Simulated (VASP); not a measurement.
# CuPd (Skaergaardite) (Pm-3m) in VASP: notebook

Runs on CuPd (Skaergaardite). Level: PBEsol. Tasks: single point, relaxation of cell and atoms.

Program: VASP 6.6.1. These are calculated values, not measurements. Logs are shortened: lines on timing, memory, paths and dates and some standing lists are left out, and cuts for length are marked.

## 1. The crystal as given

Symmetry: Pm-3m, No. 221, cubic system. Conventional cell: a = 2.961 Å, b = 2.961 Å, c = 2.961 Å, α = 90.00°, β = 90.00°, γ = 90.00°. Cu (site symmetry m-3m) has 8 Pd at 2.56 Å as nearest neighbours. Pd (site symmetry m-3m) has 8 Cu at 2.56 Å as nearest neighbours.

## 2. Single point, PBEsol

Contents of INCAR:

```
  ALGO = Normal
  EDIFF = 1E-6
  ENCUT = 520
  GGA = PS
  ISIF = 2
  ISMEAR = 0
  LASPH = True
  LCHARG = False
  LREAL = False
  LWAVE = False
  NBANDS = 18
  NELM = 100
  PREC = Accurate
  SIGMA = 0.1
```

Contents of KPOINTS:

```
k-points
0
Gamma
  14 14 14
```

Contents of POSCAR:

```
CuPd
1.0
    2.9614694009      0.0000000000      0.0000000000
    0.0000000000      2.9614694009      0.0000000000
    0.0000000000      0.0000000000      2.9614694009
Cu Pd
1 1
Direct
    0.0000000000      0.0000000000      0.0000000000
    0.5000000000      0.5000000000      0.5000000000
```

Potentials or basis: VASP PAW PBE potentials, release 64 (Cu, Pd).

On the command line:

```sh
$ cat potpaw_PBE.64/Cu/POTCAR potpaw_PBE.64/Pd/POTCAR > POTCAR
$ mpirun -np 1 vasp_std > vasp.out
```

OUTCAR:

```text
EDIFF = 1E-6
   ENCUT = 520
   GGA = PS
   ISIF = 2
   ISMEAR = 0
   LASPH = True
   LREAL = False
   NELM = 100
   PREC = Accurate

 ion  position               nearest neighbor table
   1  0.000  0.000  0.000-   2 2.56   2 2.56   2 2.56   2 2.56   2 2.56   2 2.56   2 2.56   2 2.56

   2  0.500  0.500  0.500-   1 2.56   1 2.56   1 2.56   1 2.56   1 2.56   1 2.56   1 2.56   1 2.56

  LATTYP: Found a simple cubic cell.
 ALAT       =     2.9614694009

  Lattice vectors:

 A1 = (   2.9614694009,   0.0000000000,   0.0000000000)
 A2 = (   0.0000000000,   2.9614694009,   0.0000000000)
 A3 = (   0.0000000000,   0.0000000000,   2.9614694009)

Analysis of symmetry for initial positions (statically):
=====================================================================
 Subroutine PRICEL returns:
 Original cell was already a primitive cell.

 Routine SETGRP: Setting up the symmetry group for a
 simple cubic supercell.

 Subroutine GETGRP returns: Found 48 space group operations
 (whereof 48 operations were pure point group operations)
 out of a pool of 48 trial point group operations.

The static configuration has the point symmetry O_h .

Analysis of symmetry for dynamics (positions and initial velocities):
=====================================================================
 Subroutine PRICEL returns:
 Original cell was already a primitive cell.

 Routine SETGRP: Setting up the symmetry group for a
 simple cubic supercell.

 Subroutine GETGRP returns: Found 48 space group operations
 (whereof 48 operations were pure point group operations)
 out of a pool of 48 trial point group operations.

The dynamic configuration has the point symmetry O_h .

 Subroutine INISYM returns: Found 48 space group operations
 (whereof 48 operations are pure point group operations),
 and found     1 'primitive' translations

----------------------------------------------------------------------------------------

                                     Primitive cell

  volume of cell :      25.9730

  direct lattice vectors                    reciprocal lattice vectors
     2.961469401  0.000000000  0.000000000     0.337670212  0.000000000  0.000000000
     0.000000000  2.961469401  0.000000000     0.000000000  0.337670212  0.000000000
     0.000000000  0.000000000  2.961469401     0.000000000  0.000000000  0.337670212

  length of vectors
     2.961469401  2.961469401  2.961469401     0.337670212  0.337670212  0.337670212
[... 80 lines left out ...]
   NELM   =    100;   NELMIN=  2; NELMDL= -5     # of ELM steps
   EDIFF  = 0.1E-05   stopping-criterion for ELM
   LREAL  =      F    real-space projection
   EDIFFG = 0.1E-04   stopping-criterion for IOM
   NSW    =      0    number of steps for IOM
   IBRION =     -1    ionic relax: 0-MD 1-quasi-New 2-CG
   NFREE  =      0    steps in history (QN), initial steepest desc. (CG)
   ISIF   =      2    stress and relaxation
   ISYM   =      2    0-nonsym 1-usesym 2-fastsym
   POTIM  = 0.5000    time-step for ionic-motion
   TEBEG  =    0.0;   TEEND  =   0.0 temperature during run
   PSTRESS=    0.0 pullay stress
   NELECT =      21.0000    total number of electrons
   NUPDOWN=      -1.0000    fix difference up-down
   EMIN   =  10.00;   EMAX   =-10.00  energy-range for DOS
   EFERMI =   0.00;   METHOD = LEGACY
   ISMEAR =     0;   SIGMA  =   0.10  broadening in eV -4-tet -1-fermi 0-gaus
   EFERMI_NEDOS =   21; number of points for ismear=-14 and -15
   IALGO  =     38    algorithm
   IMIX   =      4    mixing-type and parameters
     AMIX     =   0.40;   BMIX     =  1.00
     AMIX_MAG =   1.60;   BMIX_MAG =  1.00
  volume/ion in A,a.u.               =      12.99        87.64
  Fermi-wavevector in a.u.,A,eV,Ry     =   1.525132  2.882081 31.647514  2.326027
  Thomas-Fermi vector in A             =   2.633344
   LORBIT       =      0    0 simple, 1 ext, 2 COOP (PROOUT), +10 PAW based schemes
   GGA     = PS    functional components
   LHFCALC =     F    Hartree Fock is set to
   AEXX    =    0.0000 exact exchange contribution
   IVDW    =     0    specifies the selected vdW correction
   LEPSILON=     F    determine dielectric tensor
   LRPA    =     F    only Hartree local field effects (RPA)
 non-spin polarized calculation
 Gauss-broadening in eV      SIGMA  =   0.10
  energy-cutoff  :      520.00
  volume of cell :       25.97
 maximum number of plane-waves:       739
 NGX is ok and might be reduce to    24
   NGX = 11   NGY = 11   NGZ = 11

 number of electron      21.0000021 magnetization

 Free energy of the ion-electron system (eV)
  ---------------------------------------------------
  ext. energy  EPLUGINS =         0.00000000
  ---------------------------------------------------
  free energy    TOTEN  =       -10.49676362 eV

  energy without entropy =      -10.48926171  energy(sigma->0) =      -10.49301266

 E-fermi :   8.5486     XC(G=0): -13.2906

 val. band max:        8.5461888924   @ k =   0.5000   0.4286   0.0000
 cond. band min:       8.5511117545   @ k =   0.4286   0.4286   0.0000
 fundamental gap:      0.0049228621
 Fermi energy:         8.5486172055

 k-point     1 :       0.0000    0.0000    0.0000
  band No.  band energies     occupation
      1       0.5644      2.00000
      2       3.8720      2.00000
      3       3.8720      2.00000
      4       6.0520      2.00000
      5       6.0520      2.00000
      6       6.0520      2.00000
[... 481 lines left out ...]
      5       6.1121      2.00000
      6       6.1243      2.00000
[... 10 lines left out ...]
     17      27.6925      0.00000
     18      28.3888      0.00000

 [... further k-points ...]

------------------------ aborting loop because EDIFF is reached ----------------------------------------

  FORCE on cell =-STRESS in cart. coord.  units (eV):
  Direction    XX          YY          ZZ          XY          YZ          ZX
  --------------------------------------------------------------------------------------
  -------------------------------------------------------------------------------------
  Total        0.0313502      0.0313502      0.0313502     -0.0000000     -0.0000000      0.0000000
  in kB        1.9338757      1.9338757      1.9338757     -0.0000000     -0.0000000      0.0000000
  external PRESSURE =       1.9338757 kB  Pullay stress =       0.0000000 kB

 VOLUME and BASIS-vectors are now :
 -----------------------------------------------------------------------------
  energy-cutoff  :      520.00
  volume of cell :       25.97
      direct lattice vectors                 reciprocal lattice vectors
     2.961469401  0.000000000  0.000000000     0.337670212  0.000000000  0.000000000
     0.000000000  2.961469401  0.000000000     0.000000000  0.337670212  0.000000000
     0.000000000  0.000000000  2.961469401     0.000000000  0.000000000  0.337670212

 POSITION                                       TOTAL-FORCE (eV/Angst)
 -----------------------------------------------------------------------------------
      0.00000      0.00000      0.00000         0.000000      0.000000      0.000000
      1.48073      1.48073      1.48073         0.000000      0.000000      0.000000
 -----------------------------------------------------------------------------------
    total drift:                                0.000000      0.000000     -0.000000

  FREE ENERGIE OF THE ION-ELECTRON SYSTEM (eV)
  ---------------------------------------------------
  free  energy   TOTEN  =       -10.4967636215 eV

  energy  without entropy=      -10.4892617078  energy(sigma->0) =      -10.49301266
```

OSZICAR:

```text
N       E                     dE             d eps       ncg     rms          rms(c)
DAV:   1     0.115512503964E+03    0.11551E+03   -0.10416E+04  4772   0.167E+03
DAV:   2    -0.750276486935E+01   -0.12302E+03   -0.11454E+03  4348   0.283E+02
DAV:   3    -0.120234237479E+02   -0.45207E+01   -0.43802E+01  5006   0.645E+01
DAV:   4    -0.120973145853E+02   -0.73891E-01   -0.73815E-01  5614   0.667E+00
DAV:   5    -0.120996282806E+02   -0.23137E-02   -0.23136E-02  5754   0.121E+00    0.138E+01
DAV:   6    -0.130592920703E+02   -0.95966E+00   -0.25821E+01  4594   0.166E+02    0.104E+01
DAV:   7    -0.105345872156E+02    0.25247E+01   -0.53855E+00  5522   0.898E+01    0.248E+00
DAV:   8    -0.105062063612E+02    0.28381E-01   -0.33611E-01  5834   0.945E+00    0.176E+00
DAV:   9    -0.104986121034E+02    0.75943E-02   -0.70598E-03  5880   0.109E+00    0.401E-01
DAV:  10    -0.104970172546E+02    0.15948E-02   -0.10029E-02  4948   0.445E+00    0.141E-01
DAV:  11    -0.104968381378E+02    0.17912E-03   -0.53752E-04  6530   0.646E-01    0.725E-02
DAV:  12    -0.104967662055E+02    0.71932E-04   -0.11622E-04  5442   0.498E-01    0.174E-02
DAV:  13    -0.104967635479E+02    0.26576E-05   -0.29995E-05  6608   0.143E-01    0.331E-03
DAV:  14    -0.104967636215E+02   -0.73604E-07   -0.50602E-07  2486   0.675E-03
   1 F= -.10496764E+02 E0= -.10493013E+02  d E =-.750191E-02
```

stdout:

```text
POSCAR found type information on POSCAR CuPd
 POSCAR found :  2 types and       2 ions
 scaLAPACK will be used
 -----------------------------------------------------------------------------
|                                                                             |
|                                                                             |
|     You enforced a specific xc type in the INCAR file but a different       |
|     I HOPE YOU KNOW WHAT YOU ARE DOING!                                     |
|                                                                             |
 -----------------------------------------------------------------------------

 LDA part: xc-table for (Slater+PW92), standard interpolation
 POSCAR, INCAR and KPOINTS ok, starting setup
 FFT: planning ... GRIDC
 FFT: planning ... GRID_SOFT
 FFT: planning ... GRID
 WAVECAR not read
 entering main loop
```

Wall time 35 s (1 thread of Intel Xeon 6975P-C (Granite Rapids), shared host); peak memory 0.19 GiB.

Results:

```
Free energy            : -10.4968 eV
Pressure               : 0.2 GPa
Band gap on the k mesh : none (metal or under the smearing width)
```

Levels at points of the mesh, in eV from the Fermi level:
```tsv
k point	band 9	band 10	band 11	band 12	band 13	band 14
(0.00, 0.00, 0.00)	-0.10	-0.10	-0.10	9.04	9.04	9.04
(0.50, 0.00, 0.00)	-1.64	-1.02	-0.60	1.17	14.74	16.20
(0.50, 0.50, 0.00)	0.05	0.05	0.79	0.79	7.01	7.07
(0.50, 0.50, 0.50)	-0.16	-0.16	6.55	8.03	8.03	8.03
```

Caveat: the PAW data sets were made with another functional, which shifts forces and pressure a little.

(Part 1 of 2 ends here.)
